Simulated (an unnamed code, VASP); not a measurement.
**Ga2O3 (C2/m): VASP beside the unnamed code**

Aim: how closely do two programs agree when they are given the same cell, functional and k mesh? The cell is taken from a series of runs on this material, whose earlier steps may have relaxed, scaled, displaced or heated it; both programs get it as it stands.

Calculated with the unnamed code; plane waves, with VASP 6.6.1 beside it; r2SCAN.

### Step 1. Starting point

The structure is monoclinic, space group C2/m (No. 12). The conventional cell has a = 12.256 Å, b = 3.039 Å, c = 5.808 Å, α = 90.00°, β = 103.81°, γ = 90.00°. Ga has 4 O at 1.83 to 1.87 Å nearest. Ga has 6 O at 1.94 to 2.08 Å nearest. O has 3 Ga at 1.83 to 1.94 Å nearest. Nearest to O lie 4 Ga at 1.87 to 2.08 Å. Nearest to O lie 3 Ga at 1.84 to 1.94 Å. Farther neighbours and most contacts between anions are not listed.

### Step 2. The unnamed code: single point, r2SCAN

The unnamed code runs on its default PAW (the set named soft_2) files.

With cell and atoms fixed, the geometry can't cause a difference; cores, projectors, grids and the points listed under the comparison can.

Input file input.yaml:

```yaml
crystal:
  lattice:
    - [12.25573226, 0.0, 0.00511595]
    - [0.0, 3.03906104, 0.0]
    - [-1.3883663, 0.0, 5.639942195]
  atoms:
    - { symbol: Ga, position: [0.090519076, 0.0, 0.794790676] }
    - { symbol: Ga, position: [0.590519076, 0.5, 0.794790676] }
    - { symbol: Ga, position: [0.409480924, 0.5, 0.205209324] }
    - { symbol: Ga, position: [0.909480924, 0.0, 0.205209324] }
    - { symbol: Ga, position: [0.158729311, 0.5, 0.314478206] }
    - { symbol: Ga, position: [0.658729311, 0.0, 0.314478206] }
    - { symbol: Ga, position: [0.341270689, 0.0, 0.685521794] }
    - { symbol: Ga, position: [0.841270689, 0.5, 0.685521794] }
    - { symbol: O, position: [0.164214867, 0.0, 0.109159894] }
    - { symbol: O, position: [0.664214867, 0.5, 0.109159894] }
    - { symbol: O, position: [0.335785133, 0.5, 0.890840106] }
    - { symbol: O, position: [0.835785133, 0.0, 0.890840106] }
    - { symbol: O, position: [0.173340296, 0.0, 0.563524789] }
    - { symbol: O, position: [0.673340296, 0.5, 0.563524789] }
    - { symbol: O, position: [0.326659704, 0.5, 0.436475211] }
    - { symbol: O, position: [0.826659704, 0.0, 0.436475211] }
    - { symbol: O, position: [0.496286552, 0.0, 0.25623377] }
    - { symbol: O, position: [0.996286552, 0.5, 0.25623377] }
    - { symbol: O, position: [0.003713448, 0.5, 0.74376623] }
    - { symbol: O, position: [0.503713448, 0.0, 0.74376623] }
basis:
  ecutwfc: 500.0
  ecutrho_ratio: 4
  xc_grid: 2
  fft_grid_basis: typed
  precision: f64
kpoints:
  mp_grid: { grid: [2, 6, 4], shift: [0.5, 0.5, 0.5] }
  band_path: { path: [VBM, CBM], npoints: 1 }
hamiltonian:
  xc: r2scan
  pseudopotentials: { kind: paw }
scf:
  max_iter: 120
  self_checks: high
  occupations: { method: fixed }
output:
  forces: true
checkpoint:
  write: "../host.point.run"
  compress: false
  write_wavefunctions: true
  write_every: 100000
```

On the command line:

```sh
dft run input.yaml --threads 32 --pin off --max-ram 84787MiB --backend cuda --events-out ev --progress --plain --runs-dir out --max-vram 78GiB
```

What it wrote:

```text
Engine: dft, aarch64-unknown-linux-gnu
[...]
Pseudopotential: Ga, paw, valence charge 13, recommended cutoff 500 eV (meta_gga), Ga.paw
Pseudopotential: O, paw, valence charge 6, recommended cutoff 500 eV (meta_gga), O.paw
Functional definition: r2SCAN
[...]
Crystal: 20 atoms, lattice volume = 210.086 Å³
Basis set: ecut = 500 eV, 5331 PW (Γ), exchange–correlation on 180×48×90 points (8 copies of the dense FFT grid, shifted against one another)
Bands: 108, of which v1, the nominal top of the filled ones, is band 88 counted from 1 (87 counted from 0)
[...]
Space group: C2/m (ITA 12), of the structure as read, at distance tolerance 5.9e-5 Å
k-points: 12 of 48
[...]
Functional: x = r2scan, c = r2scan; τ floored in thin density (d = 2e-4 eV/Å³)
SCF iter   1: F=—  HF=-37155.355030 eV  |Δ(HF+E_count)|=         —  Δρ=1.36e-2  dr2=1.71e-1  dr2_τ=7.94e-1  Hψ=4057
[...]
SCF iter   2: F=—  HF=-37155.687544 eV  |Δ(HF+E_count)|=   3.33e-1  Δρ=6.69e-3  dr2=5.13e-2  dr2_τ=2.00e-3  Hψ=2603
[...]
SCF iter   7: F=—  HF=-37155.686111 eV  |Δ(HF+E_count)|=   1.15e-6  Δρ=1.29e-5  dr2=3.08e-7  dr2_τ=2.18e-8  Hψ=2177
SCF iter   8: F=-37155.686111 eV  HF=-37155.686111 eV  |Δ(HF+E_count)|=   2.24e-7  Δρ=4.88e-6  dr2=5.05e-8  dr2_τ=3.21e-9  Hψ=6759
SCF 1 converged in 8 iterations: F = -37155.686111 eV  dr2 = 5.05e-8
[...]
SCF converged after 8 iterations
Free energy (F): -37155.686111 eV
[...]
Fermi energy:    7.669418 eV
--- Per-component energies (eV) ---
[...]
--- Forces (eV/Å), atoms counted from 1 ---
[...]
--- Band table (eV; the first three rows and the last of 12) ---
[...]
```

Wall time 6.9 s (1 × NVIDIA GB200 (shared by up to 2 runs) with 32 threads of Arm Neoverse V2, shared host); peak memory 1.3 GiB.

Reading the cycles: dr2 is the Hartree energy of the density residual (eV), the measure of convergence; HF is the Harris–Foulkes estimate of the energy, which meets the free energy F at convergence.

### Step 3. VASP: single point, r2SCAN

The same cell, functional and mesh now go to VASP, with its own data sets.

Lines of VASP's logs that name or quote its potential files are left out.

Input file INCAR:

```
SYSTEM = Ga2O3
PREC = Accurate
ENCUT = 580
EDIFF = 1E-06
NELM = 120
ISMEAR = 0
SIGMA = 0.01
LREAL = .FALSE.
ALGO = Normal
METAGGA = R2SCAN
LASPH = .TRUE.
NBANDS = 109
LORBIT = 11
LWAVE = .FALSE.
LCHARG = .FALSE.
ISIF = 2
ISYM = 2
GGA_COMPAT = .FALSE.
EFERMI = MIDGAP
LMIXTAU = .TRUE.
KPAR = 4
```

Input file POSCAR:

```
Ga2O3
1.0
   12.2557322600      0.0000000000      0.0051159500
    0.0000000000      3.0390610400      0.0000000000
   -1.3883663000      0.0000000000      5.6399421950
Ga O
8 12
Direct
    0.0905190760      0.0000000000      0.7947906760
    0.5905190760      0.5000000000      0.7947906760
    0.4094809240      0.5000000000      0.2052093240
    0.9094809240      0.0000000000      0.2052093240
    0.1587293110      0.5000000000      0.3144782060
    0.6587293110      0.0000000000      0.3144782060
    0.3412706890      0.0000000000      0.6855217940
    0.8412706890      0.5000000000      0.6855217940
    0.1642148670      0.0000000000      0.1091598940
    0.6642148670      0.5000000000      0.1091598940
    0.3357851330      0.5000000000      0.8908401060
    0.8357851330      0.0000000000      0.8908401060
    0.1733402960      0.0000000000      0.5635247890
    0.6733402960      0.5000000000      0.5635247890
    0.3266597040      0.5000000000      0.4364752110
    0.8266597040      0.0000000000      0.4364752110
    0.4962865520      0.0000000000      0.2562337700
    0.9962865520      0.5000000000      0.2562337700
    0.0037134480      0.5000000000      0.7437662300
    0.5037134480      0.0000000000      0.7437662300
```

Input file KPOINTS:

```
Points of the shifted mesh
48
Reciprocal
 0.2500000000  0.0833333333  0.1250000000 1
 0.2500000000  0.0833333333  0.3750000000 1
 0.2500000000  0.0833333333  0.6250000000 1
 0.2500000000  0.0833333333  0.8750000000 1
 0.2500000000  0.2500000000  0.1250000000 1
 0.2500000000  0.2500000000  0.3750000000 1
 0.2500000000  0.2500000000  0.6250000000 1
 0.2500000000  0.2500000000  0.8750000000 1
 0.2500000000  0.4166666667  0.1250000000 1
 0.2500000000  0.4166666667  0.3750000000 1
 0.2500000000  0.4166666667  0.6250000000 1
 0.2500000000  0.4166666667  0.8750000000 1
 0.2500000000  0.5833333333  0.1250000000 1
 0.2500000000  0.5833333333  0.3750000000 1
 0.2500000000  0.5833333333  0.6250000000 1
 0.2500000000  0.5833333333  0.8750000000 1
 0.2500000000  0.7500000000  0.1250000000 1
 0.2500000000  0.7500000000  0.3750000000 1
 0.2500000000  0.7500000000  0.6250000000 1
 0.2500000000  0.7500000000  0.8750000000 1
 0.2500000000  0.9166666667  0.1250000000 1
 0.2500000000  0.9166666667  0.3750000000 1
 0.2500000000  0.9166666667  0.6250000000 1
 0.2500000000  0.9166666667  0.8750000000 1
 0.7500000000  0.0833333333  0.1250000000 1
 0.7500000000  0.0833333333  0.3750000000 1
 0.7500000000  0.0833333333  0.6250000000 1
 0.7500000000  0.0833333333  0.8750000000 1
 0.7500000000  0.2500000000  0.1250000000 1
 0.7500000000  0.2500000000  0.3750000000 1
 0.7500000000  0.2500000000  0.6250000000 1
 0.7500000000  0.2500000000  0.8750000000 1
 0.7500000000  0.4166666667  0.1250000000 1
 0.7500000000  0.4166666667  0.3750000000 1
 0.7500000000  0.4166666667  0.6250000000 1
 0.7500000000  0.4166666667  0.8750000000 1
 0.7500000000  0.5833333333  0.1250000000 1
 0.7500000000  0.5833333333  0.3750000000 1
 0.7500000000  0.5833333333  0.6250000000 1
 0.7500000000  0.5833333333  0.8750000000 1
 0.7500000000  0.7500000000  0.1250000000 1
 0.7500000000  0.7500000000  0.3750000000 1
 0.7500000000  0.7500000000  0.6250000000 1
 0.7500000000  0.7500000000  0.8750000000 1
 0.7500000000  0.9166666667  0.1250000000 1
 0.7500000000  0.9166666667  0.3750000000 1
 0.7500000000  0.9166666667  0.6250000000 1
 0.7500000000  0.9166666667  0.8750000000 1
```

PAW data sets: Ga_d and O (PBE family, release 64).

On the command line:

```sh
mpirun -np 4 vasp_std
```

What it wrote:

```text
[banner, memory and clock lines left out]
running    4 mpi-ranks, on    1 nodes
 distrk:  each k-point on    1 cores,    4 groups
 distr:  one band on    1 cores,    1 groups

 POSCAR found type information on POSCAR GaO
 POSCAR found :  2 types and      20 ions
|                                                                             |
|               ----> ADVICE to this user running VASP <----                  |
|                                                                             |
|     You have a (more or less) 'large supercell' and for larger cells it     |
|     might be more efficient to use real-space projection operators.         |
|     Therefore, try LREAL= Auto in the INCAR file.                           |
|     Mind: For very accurate calculation, you might also keep the            |
|     reciprocal projection scheme (i.e. LREAL=.FALSE.).                      |
|                                                                             |

|                                                                             |
|               ----> ADVICE to this user running VASP <----                  |
|                                                                             |
|     You enforced a specific xc type in the INCAR file but a different       |
|     [... a line on the potential file left out ...]
|     I HOPE YOU KNOW WHAT YOU ARE DOING!                                     |
|                                                                             |

 LDA part: xc-table for (None), standard interpolation
 POSCAR, INCAR and KPOINTS ok, starting setup
 FFT: planning ... GRIDC
 FFT: planning ... GRID_SOFT
 FFT: planning ... GRID
 WAVECAR not read
 entering main loop
       N       E                     dE             d eps       ncg     rms          rms(c)
DAV:   1     0.319747852724E+04    0.31975E+04   -0.75491E+04 12202   0.325E+03
DAV:   2     0.654705641848E+03   -0.25428E+04   -0.23193E+04 10464   0.994E+02
DAV:   3    -0.160090193434E+03   -0.81480E+03   -0.76474E+03 13189   0.341E+02
DAV:   4    -0.252740318882E+03   -0.92650E+02   -0.90821E+02 12270   0.123E+02
DAV:   5    -0.258508364064E+03   -0.57680E+01   -0.57306E+01 14936   0.322E+01    0.229E+01
DAV:   6    -0.224703967934E+03    0.33804E+02   -0.40808E+01 17358   0.566E+01    0.645E+00
DAV:   7    -0.210190991673E+03    0.14513E+02   -0.10580E+01 12480   0.143E+01    0.519E+00
DAV:   8    -0.223925480301E+03   -0.13734E+02   -0.97431E+00 14240   0.346E+01    0.410E+00
DAV:   9    -0.206363634055E+03    0.17562E+02   -0.32363E+00 13328   0.193E+01    0.225E+00
DAV:  10    -0.204538215162E+03    0.18254E+01   -0.11763E+00 14146   0.712E+00    0.105E+00
DAV:  11    -0.204705239019E+03   -0.16702E+00   -0.22800E-01 12623   0.232E+00    0.794E-01
DAV:  12    -0.204847124566E+03   -0.14189E+00   -0.23449E-02 15328   0.114E+00    0.615E-01
DAV:  13    -0.204892783061E+03   -0.45658E-01   -0.43287E-02 16363   0.248E+00    0.306E-01
DAV:  14    -0.204911668706E+03   -0.18886E-01   -0.29228E-02 13040   0.925E-01    0.327E-01
[...]
DAV:  18    -0.204914872055E+03   -0.13346E-02   -0.77912E-04 15352   0.259E-01    0.486E-02
DAV:  19    -0.204915549576E+03   -0.67752E-03   -0.40316E-04 15608   0.226E-01    0.219E-02
DAV:  20    -0.204915414857E+03    0.13472E-03   -0.14899E-04 13208   0.926E-02    0.645E-03
DAV:  21    -0.204915548317E+03   -0.13346E-03   -0.56773E-05 11867   0.392E-02    0.722E-03
DAV:  22    -0.204915487080E+03    0.61238E-04   -0.46226E-05 11059   0.454E-02    0.633E-03
DAV:  23    -0.204915531548E+03   -0.44469E-04   -0.10357E-05 13742   0.293E-02    0.149E-03
DAV:  24    -0.204915562026E+03   -0.30477E-04   -0.17042E-05 10940   0.205E-02    0.156E-03
DAV:  25    -0.204915561724E+03    0.30138E-06   -0.42976E-07  7331   0.386E-03
   1 F= -.20491556E+03 E0= -.20491556E+03  d E =0.000000E+00
```

(Continued in part 2 of 2.)

[Lines on the potential files, build, host, timing and source positions are cut from VASP's logs without a mark.]

[Logs are printed without paths, hosts, clocks, repeated set-up lines and the standing remarks that a program may print on its own settings, such as how far it seeks lower states.]

[Hosts, paths, dates, database ids (printed as entryN), source tags and the programs' standing remarks are cut or masked in the printed files.]

[VASP runs that did not converge can be left out without a line of their own.]
